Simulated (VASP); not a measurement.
**BaWO4: what moves the LDA gap besides the functional**

How far does the LDA gap of BaWO4 depend on cutoff, mesh and cell? The starting structure is a cell with measured lattice constants from the literature and the atomic positions of a computed structure of the Materials Project. The atoms were first relaxed with LDA in that cell, in a run that isn't shown, and the relaxed structure is the one below.

Method: Kohn-Sham DFT with plane waves and PAW; LDA, in VASP 6.6.1.

### Step 1. Set-up

It takes space group I4_1/a (No. 88, tetragonal). The conventional cell has a = 5.630 Å, b = 5.630 Å, c = 12.750 Å, α = 90.00°, β = 90.00°, γ = 90.00°. Nearest to W lie 4 O at 1.79 Å. Nearest to Ba lie 8 O at 2.75 to 2.78 Å. Nearest to O lie 1 W at 1.79 Å and 2 Ba at 2.75 to 2.78 Å. Farther neighbours and most contacts between anions are not listed.

### Step 2. Reference bands

The input, INCAR:

```
SYSTEM = BaWO4
PREC = Accurate
ENCUT = 460
EDIFF = 1E-06
NELM = 100
ISMEAR = 0
SIGMA = 0.03
LREAL = .FALSE.
ALGO = Normal
GGA = CA
NBANDS = 68
LASPH = .TRUE.
LORBIT = 11
LWAVE = .FALSE.
LCHARG = .FALSE.
KPAR = 16
```

The input, POSCAR:

```
BaWO4
1.0
   -2.8150000000      2.8150000000      6.3750000000
    2.8150000000     -2.8150000000      6.3750000000
    2.8150000000      2.8150000000     -6.3750000000
W Ba O
2 2 8
Direct
    0.0000000000      0.0000000000      0.0000000000
    0.7500000000      0.2500000000      0.5000000000
    0.5000000000      0.5000000000      0.0000000000
    0.2500000000      0.7500000000      0.5000000000
    0.5974793108      0.2029774943      0.1430022771
    0.7970225057      0.9400247827      0.3945018165
    0.9529774943      0.3099752173      0.1054981835
    0.2044770338      0.8474793108      0.8945018165
    0.5455229662      0.4025206892      0.6054981835
    0.0599752173      0.4544770338      0.8569977229
    0.6900247827      0.7955229662      0.6430022771
    0.1525206892      0.0470225057      0.3569977229
```

The input, KPOINTS:

```
Automatic mesh
0
Gamma
6 6 6
0 0 0
```

The input, KPOINTS_OPT:

```
Line mode
8
Line-mode
Reciprocal
  0.00000000   0.00000000   0.00000000 GAMMA
  0.00000000   0.00000000   0.50000000 X

  0.00000000   0.00000000   0.50000000 X
 -0.09749143   0.09749143   0.50000000 Y

 -0.09749143   0.09749143   0.50000000 Y
 -0.29874571   0.29874571   0.29874571 S

 -0.29874571   0.29874571   0.29874571 S
  0.00000000   0.00000000   0.00000000 GAMMA

  0.00000000   0.00000000   0.00000000 GAMMA
  0.50000000   0.50000000  -0.50000000 Z

  0.50000000   0.50000000  -0.50000000 Z
  0.29874571   0.70125429  -0.29874571 S1

  0.29874571   0.70125429  -0.29874571 S1
  0.00000000   0.50000000   0.00000000 N

  0.00000000   0.50000000   0.00000000 N
  0.25000000   0.25000000   0.25000000 P

  0.25000000   0.25000000   0.25000000 P
  0.50000000   0.50000000  -0.09749143 Y1

  0.50000000   0.50000000  -0.09749143 Y1
  0.50000000   0.50000000  -0.50000000 Z

  0.00000000   0.00000000   0.50000000 X
  0.25000000   0.25000000   0.25000000 P
```

The projector-augmented-wave data sets are W, Ba_sv and O (LDA family, release 64).

Started as:

```sh
mpirun -np 16 vasp_std
```

Output:

```text
[banner, memory and clock lines left out]
running   16 mpi-ranks, on    1 nodes
 distrk:  each k-point on    1 cores,   16 groups
 distr:  one band on    1 cores,    1 groups

 POSCAR found type information on POSCAR W BaO
 POSCAR found :  3 types and      12 ions
|                                                                             |
|           W    W    AA    RRRRR   N    N  II  N    N   GGGG   !!!           |
|           W    W   A  A   R    R  NN   N  II  NN   N  G    G  !!!           |
|           W    W  A    A  R    R  N N  N  II  N N  N  G       !!!           |
|           W WW W  AAAAAA  RRRRR   N  N N  II  N  N N  G  GGG   !            |
|           WW  WW  A    A  R   R   N   NN  II  N   NN  G    G                |
|           W    W  A    A  R    R  N    N  II  N    N   GGGG   !!!           |
|                                                                             |
|     For optimal performance we recommend to set                             |
|       NCORE = 2 up to number-of-cores-per-socket                            |
|     NCORE specifies how many cores store one orbital (NPAR=cpu/NCORE).      |
|     This setting can greatly improve the performance of VASP for DFT.       |
|     The default, NCORE=1 might be grossly inefficient on modern             |
|     multi-core architectures or massively parallel machines. Do your        |
|     Unfortunately you need to use the default for GW and RPA                |
|     calculations (for HF NCORE is supported but not extensively tested      |
|     yet).                                                                   |
|                                                                             |

 LDA part: xc-table for (Slater(with rela. corr.)+CA(PZ))
 , standard interpolation
 POSCAR, INCAR and KPOINTS ok, starting setup
 FFT: planning ... GRIDC
 FFT: planning ... GRID_SOFT
 FFT: planning ... GRID
 WAVECAR not read
 entering main loop
       N       E                     dE             d eps       ncg     rms          rms(c)
DAV:   1     0.419018773954E+03    0.41902E+03   -0.36466E+04  4976   0.982E+02
DAV:   2    -0.100155784626E+03   -0.51917E+03   -0.49484E+03  6428   0.254E+02
DAV:   3    -0.131248575272E+03   -0.31093E+02   -0.30782E+02  5840   0.615E+01
DAV:   4    -0.131922381759E+03   -0.67381E+00   -0.67189E+00  7196   0.764E+00
DAV:   5    -0.131926927359E+03   -0.45456E-02   -0.45449E-02  5800   0.664E-01    0.813E+01
DAV:   6    -0.111987962074E+03    0.19939E+02   -0.71344E+01  5948   0.329E+01    0.181E+01
DAV:   7    -0.110398564701E+03    0.15894E+01   -0.12205E+01  5772   0.157E+01    0.268E+01
DAV:   8    -0.110014017925E+03    0.38455E+00   -0.14582E+00  5980   0.627E+00    0.132E+01
DAV:   9    -0.109787079368E+03    0.22694E+00   -0.19179E-01  5912   0.254E+00    0.774E-01
DAV:  10    -0.109782453886E+03    0.46255E-02   -0.33899E-02  5944   0.606E-01    0.556E-01
DAV:  11    -0.109781338634E+03    0.11153E-02   -0.22372E-03  5928   0.194E-01    0.454E-01
DAV:  12    -0.109781325764E+03    0.12870E-04   -0.22035E-04  5788   0.756E-02    0.244E-02
DAV:  13    -0.109781328348E+03   -0.25837E-05   -0.26737E-05  5576   0.166E-02    0.185E-02
DAV:  14    -0.109781328604E+03   -0.25576E-06   -0.30739E-06  4688   0.727E-03
   1 F= -.10978133E+03 E0= -.10978133E+03  d E =-.172981E-22
 Start KPOINTS_OPT (optional k-point list driver)
k-point batch [1-36\88]
       N       E                     dE             ncg
DAV:   1    -0.171462997978E+04   -0.45706E+05     4904
DAV:   2    -0.192160160726E+05   -0.17501E+05     6296
DAV:   3    -0.203404280330E+05   -0.11244E+04     5736
DAV:   4    -0.203653420794E+05   -0.24914E+02     7244
DAV:   5    -0.203654861380E+05   -0.14406E+00     5840
DAV:   6    -0.203654899664E+05   -0.38284E-02     6320
DAV:   7    -0.203654900559E+05   -0.89486E-04     5700
DAV:   8    -0.203654900590E+05   -0.30337E-05     4216
DAV:   9    -0.203654900592E+05   -0.21262E-06     3356
[...]
k-point batch [73-88\88]
       N       E                     dE             ncg
DAV:   1     0.335117549361E+05   -0.27040E+05     2192
DAV:   2     0.256801286215E+05   -0.78316E+04     2808
DAV:   3     0.251789828446E+05   -0.50115E+03     2528
DAV:   4     0.251678791761E+05   -0.11104E+02     3232
DAV:   5     0.251678050437E+05   -0.74132E-01     2520
DAV:   6     0.251678029081E+05   -0.21356E-02     2756
DAV:   7     0.251678028747E+05   -0.33392E-04     2464
DAV:   8     0.251678028737E+05   -0.10427E-05     1892
DAV:   9     0.251678028736E+05   -0.81964E-07     1404
```

Elapsed: 5.4 min, on 16 MPI ranks of Intel Xeon Platinum 8259CL at 2.50GHz (Skylake/Cascade Lake), shared host; peak memory 12 GiB.

The logs omit lines about the potential files and the build; timing stands in the text.

OUTCAR, selected parts (step 2):

```text
ion  position               nearest neighbor table
   1  0.000  0.000  0.000-  12 1.79   7 1.79   8 1.79  11 1.79   3 3.98   3 3.98   3 3.98   3 3.98

  LATTYP: Found a body centered tetragonal cell.
 ALAT       =     5.6300000000
 C/A-ratio  =     2.2646536412

 Subroutine GETGRP returns: Found  8 space group operations
 (whereof  4 operations were pure point group operations)

The static configuration has the point symmetry S_4 .
 The point group associated with its full space group is C_4h.

 Found     36 irreducible k-points:

   k-points           NKPTS =     36   k-points in BZ     NKDIM =     36   number of bands    NBANDS=     68

   dimension x,y,z NGX =    54 NGY =   54 NGZ =   54
   dimension x,y,z NGXF=   108 NGYF=  108 NGZF=  108

   ENCUT  =  460.0 eV  33.81 Ry    5.81 a.u.  13.14 13.14 13.14*2*pi/ulx,y,z

   NELECT =      80.0000    total number of electrons

 k-points in reciprocal lattice and weights: Automatic mesh
   0.00000000  0.00000000  0.00000000       0.005
   0.16666667 -0.00000000  0.00000000       0.037
   0.33333333  0.00000000  0.00000000       0.037
   0.50000000 -0.00000000  0.00000000       0.019
   0.16666667  0.16666667  0.00000000       0.037
   0.33333333  0.16666667  0.00000000       0.037
  -0.33333333 -0.16666667  0.50000000       0.037
   0.50000000  0.16666667  0.00000000       0.037
   0.50000000 -0.16666667 -0.33333333       0.037
[...]
-0.33333333 -0.33333333  0.33333333       0.009
   0.50000000  0.50000000  0.50000000       0.005

 average (electrostatic) potential at core
       1 -45.3574       2 -45.3574       3 -35.6278       4 -35.6278       5 -74.3409
       6 -74.3409       7 -74.3409       8 -74.3409       9 -74.3409      10 -74.3409
      11 -74.3409      12 -74.3409

 E-fermi :   0.0421

 k-point     1 :       0.0000    0.0000    0.0000
  band No.  band energies     occupation
    ...
     36      -0.6437      2.00000
     37      -0.6437      2.00000
     38      -0.4165      2.00000
     39      -0.1562      2.00000
     40      -0.1562      2.00000
     41       4.4701      0.00000
     42       4.6718      0.00000
     43       4.9118      0.00000
     44       5.0435      0.00000
     45       5.1288      0.00000
    ...

 k-point     2 :       0.1667   -0.0000    0.0000
  band No.  band energies     occupation
    ...
     36      -0.7086      2.00000
     37      -0.6430      2.00000
     38      -0.4238      2.00000
     39      -0.2293      2.00000
     40      -0.1916      2.00000
     41       4.5392      0.00000
     42       4.6876      0.00000
     43       4.9188      0.00000
     44       5.0479      0.00000
     45       5.3960      0.00000
    ...

 k-point     3 :       0.3333    0.0000    0.0000
  band No.  band energies     occupation
    ...
     36      -0.6757      2.00000
     37      -0.5999      2.00000
     38      -0.5345      2.00000
     39      -0.3545      2.00000
     40      -0.2399      2.00000
     41       4.6689      0.00000
     42       4.7979      0.00000
     43       4.8662      0.00000
     44       5.0185      0.00000
     45       5.8733      0.00000
    ...

  Total       -4.4499988     -4.4499988     -5.1931077      0.0000000      0.0000000      0.0000000
  in kB      -35.2836491    -35.2836491    -41.1756942      0.0000002      0.0000000      0.0000000
  external PRESSURE =     -37.2476642 kB  Pullay stress =       0.0000000 kB

  energy-cutoff  :      460.00
  volume of cell :      202.07
      direct lattice vectors                 reciprocal lattice vectors
    -2.815000000  2.815000000  6.375000000     0.000000000  0.177619893  0.078431373
     2.815000000 -2.815000000  6.375000000     0.177619893  0.000000000  0.078431373
     2.815000000  2.815000000 -6.375000000     0.177619893  0.177619893  0.000000000

 POSITION                                       TOTAL-FORCE (eV/Angst)
 -----------------------------------------------------------------------------------
      0.00000      0.00000      0.00000         0.000000     -0.000000     -0.000000
     -0.00000      2.81500      3.18750        -0.000000      0.000000     -0.000000
      0.00000      0.00000      6.37500        -0.000000     -0.000000     -0.000000
      2.81500     -0.00000      3.18750         0.000000     -0.000000     -0.000000
     -0.70797      1.51307      4.19127        -0.004176     -0.008524     -0.017006
      1.51307      0.70797      8.55873        -0.008524      0.004176      0.017006
     -1.51307      2.10703      7.37877         0.008524     -0.004176     -0.017006
      4.32807      0.70797      1.00377        -0.008524      0.004176     -0.017006
      1.30193      2.10703      2.18373         0.008524     -0.004176      0.017006
      3.52297      1.30193     -2.18373         0.004176      0.008524     -0.017006
      2.10703      1.51307      5.37123        -0.004176     -0.008524      0.017006
      0.70797      1.30193     -1.00377         0.004176      0.008524      0.017006
 -----------------------------------------------------------------------------------
    total drift:                               -0.000000     -0.000000      0.000000

  FREE ENERGIE OF THE ION-ELECTRON SYSTEM (eV)
  ---------------------------------------------------
  free  energy   TOTEN  =      -109.7813286035 eV

  energy  without entropy=     -109.7813286035  energy(sigma->0) =     -109.78132860

 total charge
# of ion       s       p       d       tot
------------------------------------------
    1        0.798   1.016   4.588   6.402
    2        0.798   1.016   4.588   6.402
    3        1.996   5.625   0.237   7.858
    4        1.996   5.625   0.237   7.858
    5        1.572   3.433   0.000   5.004
    6        1.572   3.433   0.000   5.004
    7        1.572   3.433   0.000   5.004
    8        1.572   3.433   0.000   5.004
    9        1.572   3.433   0.000   5.004
   10        1.572   3.433   0.000   5.004
   11        1.572   3.433   0.000   5.004
   12        1.572   3.433   0.000   5.004
--------------------------------------------------
tot         18.161  40.741   9.652  68.553

[... 3 further parts left out ...]
```

Spin-orbit coupling is off here; with elements this heavy it can split and shift levels by tenths of an eV. At this level the cell is under a tension of 3.7 GPa, so at these settings it is away from equilibrium. The data set W keeps the semicore shell frozen, which is cheaper and a little less accurate.

The reference gap is 4.591 eV.

### Step 3. Bands with cell and atoms relaxed by LDA

Against step 2 the input has another starting structure. The cell comes from a relaxation at this level, not shown (192.07 Å³).

INCAR is that of step 2.

The input, POSCAR:

```
BaWO4
1.0
   -2.7865578065      2.7865578119      6.1839942663
    2.7865578065     -2.7865578119      6.1839942663
    2.7865578119      2.7865578065     -6.1839942663
W Ba O
2 2 8
Direct
    0.0000000000      0.0000000000      0.0000000000
    0.7500000000      0.2500000000      0.5000000000
    0.5000000000      0.5000000000      0.0000000000
    0.2500000000      0.7500000000      0.5000000000
    0.6018801446      0.1964999123      0.1365678380
    0.8035000877      0.9400679256      0.4053802324
    0.9464999123      0.3099320744      0.0946197676
    0.2153123068      0.8518801446      0.9053802324
    0.5346876932      0.3981198554      0.5946197676
    0.0599320744      0.4653123068      0.8634321620
    0.6900679256      0.7846876932      0.6365678380
    0.1481198554      0.0535000877      0.3634321620
```

KPOINTS is that of step 2.

The input, KPOINTS_OPT:

```
Line mode
8
Line-mode
Reciprocal
  0.00000000   0.00000000   0.00000000 GAMMA
  0.00000000   0.00000000   0.50000000 X

  0.00000000   0.00000000   0.50000000 X
 -0.10152382   0.10152382   0.50000000 Y

 -0.10152382   0.10152382   0.50000000 Y
 -0.30076191   0.30076191   0.30076191 S

 -0.30076191   0.30076191   0.30076191 S
  0.00000000   0.00000000   0.00000000 GAMMA

  0.00000000   0.00000000   0.00000000 GAMMA
  0.50000000   0.50000000  -0.50000000 Z

  0.50000000   0.50000000  -0.50000000 Z
  0.30076191   0.69923809  -0.30076191 S1

  0.30076191   0.69923809  -0.30076191 S1
  0.00000000   0.50000000   0.00000000 N

  0.00000000   0.50000000   0.00000000 N
  0.25000000   0.25000000   0.25000000 P

  0.25000000   0.25000000   0.25000000 P
  0.50000000   0.50000000  -0.10152382 Y1

  0.50000000   0.50000000  -0.10152382 Y1
  0.50000000   0.50000000  -0.50000000 Z

  0.00000000   0.00000000   0.50000000 X
  0.25000000   0.25000000   0.25000000 P
```

Started as:

```sh
mpirun -np 16 vasp_std
```

Output:

```text
[banner, memory and clock lines left out]
running   16 mpi-ranks, on    1 nodes
[...]
[... a notice as in an earlier step ...]

 LDA part: xc-table for (Slater(with rela. corr.)+CA(PZ))
 , standard interpolation
 POSCAR, INCAR and KPOINTS ok, starting setup
[...]
entering main loop
       N       E                     dE             d eps       ncg     rms          rms(c)
DAV:   1     0.410440253714E+03    0.41044E+03   -0.36882E+04  5024   0.991E+02
DAV:   2    -0.101801377209E+03   -0.51224E+03   -0.48799E+03  6372   0.256E+02
DAV:   3    -0.131667187610E+03   -0.29866E+02   -0.29570E+02  5872   0.609E+01
DAV:   4    -0.132376403479E+03   -0.70922E+00   -0.70724E+00  7128   0.771E+00
[...]
DAV:  12    -0.109879575570E+03    0.42342E-04   -0.17361E-04  5940   0.678E-02    0.102E-01
DAV:  13    -0.109879569400E+03    0.61695E-05   -0.48919E-05  5984   0.255E-02    0.162E-02
DAV:  14    -0.109879570091E+03   -0.69069E-06   -0.42917E-06  5340   0.960E-03
   1 F= -.10987957E+03 E0= -.10987957E+03  d E =-.387324E-16
 Start KPOINTS_OPT (optional k-point list driver)
k-point batch [1-36\88]
       N       E                     dE             ncg
DAV:   1    -0.812642049643E+03   -0.46279E+05     4912
DAV:   2    -0.183304777026E+05   -0.17518E+05     6316
DAV:   3    -0.194530835296E+05   -0.11226E+04     5728
DAV:   4    -0.194794657199E+05   -0.26382E+02     7184
DAV:   5    -0.194796518720E+05   -0.18615E+00     5776
DAV:   6    -0.194796571697E+05   -0.52977E-02     6460
DAV:   7    -0.194796572647E+05   -0.94973E-04     5592
DAV:   8    -0.194796572682E+05   -0.35168E-05     4272
DAV:   9    -0.194796572684E+05   -0.20188E-06     3344
[...]
k-point batch [73-88\88]
       N       E                     dE             ncg
DAV:   1     0.343484065835E+05   -0.27461E+05     2176
DAV:   2     0.264237897090E+05   -0.79246E+04     2792
DAV:   3     0.259174656839E+05   -0.50632E+03     2536
DAV:   4     0.259051952149E+05   -0.12270E+02     3232
DAV:   5     0.259051139643E+05   -0.81251E-01     2484
DAV:   6     0.259051118460E+05   -0.21183E-02     2736
DAV:   7     0.259051118052E+05   -0.40841E-04     2440
DAV:   8     0.259051118039E+05   -0.12471E-05     1880
DAV:   9     0.259051118038E+05   -0.81251E-07     1408
```

It took 2.6 min on 16 MPI ranks; peak memory 12 GiB; 41 min of CPU time.

OUTCAR, selected parts (step 3):

```text
  Total       -0.7152615     -0.7152615     -0.7258440     -0.0000000      0.0000000     -0.0000000
  in kB       -5.9663711     -5.9663711     -6.0546451     -0.0000000      0.0000000     -0.0000000
  external PRESSURE =      -5.9957958 kB  Pullay stress =       0.0000000 kB

 POSITION                                       TOTAL-FORCE (eV/Angst)
 -----------------------------------------------------------------------------------
      0.00000      0.00000      0.00000         0.000000      0.000000      0.000000
      0.00000      2.78656      3.09200        -0.000000     -0.000000      0.000000
      0.00000      0.00000      6.18399         0.000000     -0.000000      0.000000
      2.78656     -0.00000      3.09200         0.000000      0.000000      0.000000
     -0.74906      1.51017      4.09264        -0.002578      0.000986      0.000659
      1.51017      0.74906      8.27535         0.000986      0.002578     -0.000659
     -1.51017      2.03750      7.18464        -0.000986     -0.002578      0.000659
      4.29673      0.74906      1.00065         0.000986      0.002578      0.000659
      1.27639      2.03750      2.09135        -0.000986     -0.002578     -0.000659
      3.53562      1.27639     -2.09135         0.002578     -0.000986      0.000659
      2.03750      1.51017      5.18335        -0.002578      0.000986     -0.000659
      0.74906      1.27639     -1.00065         0.002578     -0.000986     -0.000659
 -----------------------------------------------------------------------------------
    total drift:                               -0.000000      0.000000     -0.000000

  FREE ENERGIE OF THE ION-ELECTRON SYSTEM (eV)
  ---------------------------------------------------
  free  energy   TOTEN  =      -109.8795700908 eV

  energy  without entropy=     -109.8795700908  energy(sigma->0) =     -109.87957009

[... 1 part as in an earlier step ...]

[... 2 further parts left out ...]
[key lines of the parts left out:]
E-fermi :   0.3211
```

With cell and atoms relaxed by LDA the gap is 4.562 eV, -0.029 eV from the reference.

[end of part 1 of 2]

[Lines on the potential files, build, host, timing and source positions are cut from VASP's logs without a mark.]

[Logs are printed without paths, hosts, clocks, repeated set-up lines and the standing remarks that a program may print on its own settings, such as how far it seeks lower states.]

[Hosts, paths, dates, database ids (printed as entryN), source tags and the programs' standing remarks are cut or masked in the printed files.]
